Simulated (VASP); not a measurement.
# LaC2 (Immm) in VASP: single point with PBEsol

Aim: the single point of LaC2 with PBEsol.

All numbers are computed with VASP 6.6.1; they aren't measurements. Logs are shortened: lines on timing, memory, paths and dates and some standing lists are left out, and cuts for length are marked.

## Step 1: The cell of the first run

It takes space group Immm (No. 71, orthorhombic). Conventional cell: a = 3.998 Å, b = 4.870 Å, c = 5.441 Å, α = 90.00°, β = 90.00°, γ = 90.00°. La (site symmetry mmm) has 8 C at 2.68 to 2.80 Å within 3.5 Å. Within 1.7 Å of C (site symmetry m2m) lie 1 C at 1.30 Å.

## Step 2: Single point, PBEsol

INCAR

```
SYSTEM = LaC2
  PREC = Accurate
  ENCUT = 600
  EDIFF = 1E-6
  ISMEAR = -1
  SIGMA = 0.05
  LREAL = .False.
  LASPH = .True.
  NELM = 200
  ALGO = Normal
  ISIF = 2
  LWAVE = .False.
  LCHARG = .False.
  GGA = PS
  NBANDS = 16
  GGA_COMPAT = .False.
  LMAXMIX = 6
```

KPOINTS

```
regular mesh
0
Gamma
  7 7 7
  0 0 0
```

POSCAR

```
LaC2
1.0
   -1.9991047100      2.4350445300      2.7205670000
    1.9991047100     -2.4350445300      2.7205670000
    1.9991047100      2.4350445300     -2.7205670000
La C
1 2
Direct
    0.0000000000      0.0000000000      0.0000000000
    0.6332160000      0.5000000000      0.1332160000
    0.3667840000      0.5000000000      0.8667840000
```

Potentials or basis: VASP PAW PBE potentials, release 64 (La, C).

Run with:

```console
> cat potpaw_PBE.64/La/POTCAR potpaw_PBE.64/C/POTCAR > POTCAR
> mpirun -np 1 vasp_std > vasp.out
```

OUTCAR:

```text
SYSTEM = LaC2
   PREC = Accurate
   ENCUT = 600
   EDIFF = 1E-6
   ISMEAR = -1
   LREAL = .False.
   LASPH = .True.
   NELM = 200
   ISIF = 2
   GGA = PS

 ion  position               nearest neighbor table
   1  0.000  0.000  0.000-   3 2.68   2 2.68   3 2.68   2 2.68   2 2.80   2 2.80   3 2.80   3 2.80

   2  0.633  0.500  0.133-   3 1.30   1 2.68   1 2.68   1 2.80   1 2.80
   3  0.367  0.500  0.867-   2 1.30   1 2.68   1 2.68   1 2.80   1 2.80

  LATTYP: Found a body centered orthorhombic cell.
 ALAT       =     3.9982094200
 B/A-ratio  =     1.2180675268
 C/A-ratio  =     1.3608926968

  Lattice vectors:

 A1 = (  -1.9991047100,   2.4350445300,   2.7205670000)
 A2 = (   1.9991047100,  -2.4350445300,   2.7205670000)
 A3 = (   1.9991047100,   2.4350445300,  -2.7205670000)

Analysis of symmetry for initial positions (statically):
=====================================================================
 Subroutine PRICEL returns:
 Original cell was already a primitive cell.

 Routine SETGRP: Setting up the symmetry group for a
 body centered orthorhombic supercell.

 Subroutine GETGRP returns: Found  8 space group operations
 (whereof  8 operations were pure point group operations)
 out of a pool of  8 trial point group operations.

The static configuration has the point symmetry D_2h.

Analysis of symmetry for dynamics (positions and initial velocities):
=====================================================================
 Subroutine PRICEL returns:
 Original cell was already a primitive cell.

 Routine SETGRP: Setting up the symmetry group for a
 body centered orthorhombic supercell.

 Subroutine GETGRP returns: Found  8 space group operations
 (whereof  8 operations were pure point group operations)
 out of a pool of  8 trial point group operations.

The dynamic configuration has the point symmetry D_2h.

 Subroutine INISYM returns: Found  8 space group operations
 (whereof  8 operations are pure point group operations),
 and found     1 'primitive' translations

----------------------------------------------------------------------------------------

                                     Primitive cell

  volume of cell :      52.9739

  direct lattice vectors                    reciprocal lattice vectors
    -1.999104710  2.435044530  2.720567000     0.000000000  0.205335054  0.183785218
     1.999104710 -2.435044530  2.720567000     0.250111961  0.000000000  0.183785218
     1.999104710  2.435044530 -2.720567000     0.250111961  0.205335054  0.000000000

  length of vectors
     4.162612918  4.162612918  4.162612918     0.275571208  0.310375578  0.323602345

  position of ions in fractional coordinates (direct lattice)
     0.000000000  0.000000000  0.000000000
     0.633216000  0.500000000  0.133216000
     0.366784000  0.500000000  0.866784000

  ion indices of the primitive-cell ions
   primitive index   ion index
                 1           1
                 2           2
                 3           3

----------------------------------------------------------------------------------------

 KPOINTS: regular mesh

Automatic generation of k-mesh.
 Grid dimensions read from file:
 generate k-points for:    7    7    7

 Generating k-lattice:

  Cartesian coordinates                     Fractional coordinates (reciprocal lattice)
     0.000000000  0.029333579  0.026255031     0.142857143  0.000000000  0.000000000
     0.035730280  0.000000000  0.026255031     0.000000000  0.142857143  0.000000000
     0.035730280  0.029333579  0.000000000     0.000000000  0.000000000  0.142857143

  Length of vectors
     0.039367315  0.044339368  0.046228906

  Shift w.r.t. Gamma in fractional coordinates (k-lattice)
     0.000000000  0.000000000  0.000000000

 Subroutine IBZKPT returns following result:
 ===========================================

 Found     64 irreducible k-points:

 Following reciprocal coordinates:
            Coordinates               Weight
  0.000000  0.000000  0.000000      1.000000
  0.142857 -0.000000  0.000000      4.000000
  0.285714  0.000000  0.000000      4.000000
  0.428571  0.000000 -0.000000      4.000000
  0.000000  0.142857  0.000000      4.000000
  0.142857  0.142857  0.000000      8.000000
[... 16 lines left out ...]
 -0.428571  0.428571  0.000000      4.000000
 -0.285714  0.428571  0.000000      8.000000
 [... further k-points ...]
   k-points           NKPTS =     64   k-points in BZ     NKDIM =     64   number of bands    NBANDS=     16
   number of dos      NEDOS =    301   number of ions     NIONS =      3
   total plane-waves  NPLWV =  46656
   dimension x,y,z NGX =    36 NGY =   36 NGZ =   36
   dimension x,y,z NGXF=    72 NGYF=   72 NGZF=   72
   ions per type =               1   2
   NGX,Y,Z   is equivalent  to a cutoff of  14.38, 14.38, 14.38 a.u.
   NGXF,Y,Z  is equivalent  to a cutoff of  28.76, 28.76, 28.76 a.u.
 SYSTEM =  LaC2
   PREC   = accura    normal or accurate (medium, high low for compatibility)
   ISTART =      0    job   : 0-new  1-cont  2-samecut
   ICHARG =      2    charge: 1-file 2-atom 10-const
   ISPIN  =      1    spin polarized calculation?
   LNONCOLLINEAR =      F non collinear calculations
   LSORBIT =      F    spin-orbit coupling
   LASPH  =      T    aspherical Exc in radial PAW
   ENCUT  =  600.0 eV  44.10 Ry    6.64 a.u.   8.31  8.31  8.31*2*pi/ulx,y,z
   NELM   =    200;   NELMIN=  2; NELMDL= -5     # of ELM steps
   EDIFF  = 0.1E-05   stopping-criterion for ELM
   LREAL  =      F    real-space projection
[... 7 lines left out ...]
   TEBEG  =    0.0;   TEEND  =   0.0 temperature during run
   PSTRESS=    0.0 pullay stress
   NELECT =      19.0000    total number of electrons
   NUPDOWN=      -1.0000    fix difference up-down
   EMIN   =  10.00;   EMAX   =-10.00  energy-range for DOS
   EFERMI =   0.00;   METHOD = LEGACY
   ISMEAR =    -1;   SIGMA  =   0.05  broadening in eV -4-tet -1-fermi 0-gaus
   EFERMI_NEDOS =   21; number of points for ismear=-14 and -15
   IALGO  =     38    algorithm
   IMIX   =      4    mixing-type and parameters
     AMIX     =   0.40;   BMIX     =  1.00
     AMIX_MAG =   1.60;   BMIX_MAG =  1.00
  volume/ion in A,a.u.               =      17.66       119.16
  Fermi-wavevector in a.u.,A,eV,Ry     =   1.163158  2.198050 18.407822  1.352937
  Thomas-Fermi vector in A             =   2.299711
   LORBIT       =      0    0 simple, 1 ext, 2 COOP (PROOUT), +10 PAW based schemes
   GGA     = PS    functional components
   LHFCALC =     F    Hartree Fock is set to
   AEXX    =    0.0000 exact exchange contribution
   IVDW    =     0    specifies the selected vdW correction
   LEPSILON=     F    determine dielectric tensor
   LRPA    =     F    only Hartree local field effects (RPA)
 non-spin polarized calculation
  energy-cutoff  :      600.00
  volume of cell :       52.97
 maximum number of plane-waves:      1789
 NGX is ok and might be reduce to    36
   NGX = 17   NGY = 17   NGZ = 17

 number of electron      19.0000001 magnetization

 Free energy of the ion-electron system (eV)
  ---------------------------------------------------
  ext. energy  EPLUGINS =         0.00000000
  ---------------------------------------------------
  free energy    TOTEN  =       -24.80611648 eV

  energy without entropy =      -24.79562410  energy(sigma->0) =      -24.80087029

 E-fermi :   7.0633     XC(G=0): -10.1448

 val. band max:        7.0581591895   @ k =  -0.2857   0.4286   0.1429
 cond. band min:       7.1098792926   @ k =   0.4286  -0.2857   0.1429
 fundamental gap:      0.0517201031
 Fermi energy:         7.0632868198

 k-point     1 :       0.0000    0.0000    0.0000
  band No.  band energies     occupation
      1     -25.5562      2.00000
      2      -9.2171      2.00000
      3      -9.0882      2.00000
      4      -8.9844      2.00000
      5      -7.7162      2.00000
      6       1.6906      2.00000
[... 8 lines left out ...]
     15       9.3726      0.00000
     16       9.6011      0.00000

 k-point     2 :       0.1429   -0.0000    0.0000
  band No.  band energies     occupation
      1     -25.5465      2.00000
      2      -9.4964      2.00000
      3      -9.1430      2.00000
      4      -9.0035      2.00000
      5      -7.3617      2.00000
      6       1.0553      2.00000
[... 8 lines left out ...]
     15       9.3467      0.00000
     16       9.6025      0.00000

 k-point     3 :       0.2857    0.0000    0.0000
  band No.  band energies     occupation
      1     -25.5245      2.00000
      2     -10.0108      2.00000
      3      -9.1226      2.00000
      4      -9.0459      2.00000
      5      -6.8151      2.00000
      6       0.3817      2.00000
[... 8 lines left out ...]
     15       9.4475      0.00000
     16       9.6056      0.00000

 k-point     4 :       0.4286    0.0000   -0.0000
  band No.  band energies     occupation
      1     -25.5068      2.00000
      2     -10.3268      2.00000
      3      -9.1018      2.00000
      4      -9.0794      2.00000
      5      -6.4689      2.00000
      6      -0.0030      2.00000
[... 8 lines left out ...]
     15       9.4814      0.00000
     16       9.6248      0.00000

 k-point     5 :       0.0000    0.1429    0.0000
  band No.  band energies     occupation
      1     -25.5403      2.00000
      2      -9.4091      2.00000
      3      -9.2368      2.00000
      4      -9.0683      2.00000
      5      -7.3553      2.00000
      6       1.3183      2.00000
[... 8 lines left out ...]
     15       9.3928      0.00000
     16       9.6160      0.00000

 k-point     6 :       0.1429    0.1429    0.0000
  band No.  band energies     occupation
      1     -25.5247      2.00000
      2      -9.8125      2.00000
      3      -9.2441      2.00000
      4      -9.0910      2.00000
      5      -6.9103      2.00000
      6       0.9096      2.00000
[... 8 lines left out ...]
     15       9.4365      0.00000
     16       9.6178      0.00000

 k-point     7 :       0.2857    0.1429    0.0000
  band No.  band energies     occupation
      1     -25.5047      2.00000
      2     -10.1601      2.00000
      3      -9.2483      2.00000
      4      -9.1217      2.00000
      5      -6.5680      2.00000
      6       0.4698      2.00000
[... 8 lines left out ...]
     15       9.4586      0.00000
     16       9.5704      0.00000

 k-point     8 :       0.4286    0.1429   -0.0000
  band No.  band energies     occupation
      1     -25.4955      2.00000
      2     -10.2766      2.00000
      3      -9.2454      2.00000
      4      -9.1297      2.00000
      5      -6.5183      2.00000
      6       0.2723      2.00000
[... 8 lines left out ...]
     15       9.4687      0.00000
     16       9.5494      0.00000

 k-point     9 :      -0.4286    0.1429    0.0000
  band No.  band energies     occupation
      1     -25.5042      2.00000
      2     -10.1149      2.00000
      3      -9.2035      2.00000
      4      -9.1385      2.00000
      5      -6.7608      2.00000
      6       0.3311      2.00000
[... 8 lines left out ...]
     15       9.4564      0.00000
     16       9.5780      0.00000
[... 172 lines left out ...]
 k-point    19 :       0.0000    0.4286   -0.0000
  band No.  band energies     occupation
      1     -25.4750      2.00000
      2     -10.2756      2.00000
      3      -9.3137      2.00000
      4      -9.2244      2.00000
      5      -6.4893      2.00000
      6       0.2791      2.00000
[... 8 lines left out ...]
     15       9.5476      0.00000
     16       9.6069      0.00000

 k-point    20 :       0.1429    0.4286    0.0000
  band No.  band energies     occupation
      1     -25.4699      2.00000
      2     -10.2385      2.00000
      3      -9.3905      2.00000
      4      -9.2584      2.00000
      5      -6.5391      2.00000
      6       0.4511      2.00000
[... 8 lines left out ...]
     15       9.5078      0.00000
     16       9.5495      0.00000

 k-point    21 :       0.2857    0.4286    0.0000
  band No.  band energies     occupation
      1     -25.4673      2.00000
      2      -9.9904      2.00000
      3      -9.5673      2.00000
      4      -9.2700      2.00000
      5      -6.9075      2.00000
      6       0.9331      2.00000
[... 8 lines left out ...]
     15       9.4339      0.00000
     16       9.5128      0.00000

 k-point    22 :       0.4286    0.4286   -0.0000
  band No.  band energies     occupation
      1     -25.4690      2.00000
      2      -9.8034      2.00000
      3      -9.5211      2.00000
      4      -9.2738      2.00000
      5      -7.3813      2.00000
      6       1.4974      2.00000
[... 8 lines left out ...]
     15       9.3849      0.00000
     16       9.5032      0.00000

 k-point    23 :      -0.4286    0.4286    0.0000
  band No.  band energies     occupation
      1     -25.4738      2.00000
      2      -9.8297      2.00000
      3      -9.3042      2.00000
      4      -9.2709      2.00000
      5      -7.5905      2.00000
      6       1.5507      2.00000
[... 8 lines left out ...]
     15       9.4131      0.00000
     16       9.5019      0.00000

 k-point    24 :      -0.2857    0.4286    0.0000
  band No.  band energies     occupation
      1     -25.4781      2.00000
      2      -9.8844      2.00000
      3      -9.3416      2.00000
      4      -9.2765      2.00000
      5      -7.2757      2.00000
      6       1.0276      2.00000
[... 8 lines left out ...]
     15       9.4997      0.00000
     16       9.5189      0.00000

 [... further k-points ...]

------------------------ aborting loop because EDIFF is reached ----------------------------------------

  FORCE on cell =-STRESS in cart. coord.  units (eV):
  Direction    XX          YY          ZZ          XY          YZ          ZX
  --------------------------------------------------------------------------------------
  -------------------------------------------------------------------------------------
  Total       -0.8143234     -0.8897748     -1.4023364     -0.0000000      0.0000000      0.0000000
  in kB      -24.6289360    -26.9109378    -42.4131883     -0.0000000      0.0000000      0.0000000
  external PRESSURE =     -31.3176874 kB  Pullay stress =       0.0000000 kB

 VOLUME and BASIS-vectors are now :
 -----------------------------------------------------------------------------
  energy-cutoff  :      600.00
  volume of cell :       52.97
      direct lattice vectors                 reciprocal lattice vectors
    -1.999104710  2.435044530  2.720567000     0.000000000  0.205335054  0.183785218
     1.999104710 -2.435044530  2.720567000     0.250111961  0.000000000  0.183785218
     1.999104710  2.435044530 -2.720567000     0.250111961  0.205335054  0.000000000

 POSITION                                       TOTAL-FORCE (eV/Angst)
 -----------------------------------------------------------------------------------
      0.00000      0.00000      0.00000         0.000000      0.000000     -0.000000
      0.00000      0.64877      2.72057         0.000000      0.070982      0.000000
      1.99910      1.78627      0.00000         0.000000     -0.070982     -0.000000
 -----------------------------------------------------------------------------------
    total drift:                                0.000000      0.000000     -0.000000

  FREE ENERGIE OF THE ION-ELECTRON SYSTEM (eV)
  ---------------------------------------------------
  free  energy   TOTEN  =       -24.8061164828 eV

  energy  without entropy=      -24.7956240959  energy(sigma->0) =      -24.80087029
```

It took 1.7 min on 1 thread of Intel Xeon 8481C, shared host; peak memory 0.26 GiB.

Results:

```
Free energy            : -24.8061 eV
Pressure               : -3.1 GPa
Largest force          : 0.071 eV/Å
Band gap on the k mesh : zero (an odd number of electrons rules out a gap without spin polarisation)
```

Forces in eV/Å, atoms in the order of the input:
```
La   0.000  0.000  0.000
C    0.000  0.071  0.000
C    0.000 -0.071  0.000
```

Stress tensor (GPa, compression positive):
```
-2.46  0.00  0.00
 0.00 -2.69  0.00
 0.00  0.00 -4.24
```

Caveat: the cell stands under tension; the PAW data sets were made with another functional, which shifts forces and pressure a little; spin-orbit coupling is left out, which moves the levels of the heavy elements; an odd number of electrons without spin polarisation forces a metal; a magnetic or distorted state may lie lower.

The gap in the log of VASP goes by the Fermi energy; the results here count the filled bands.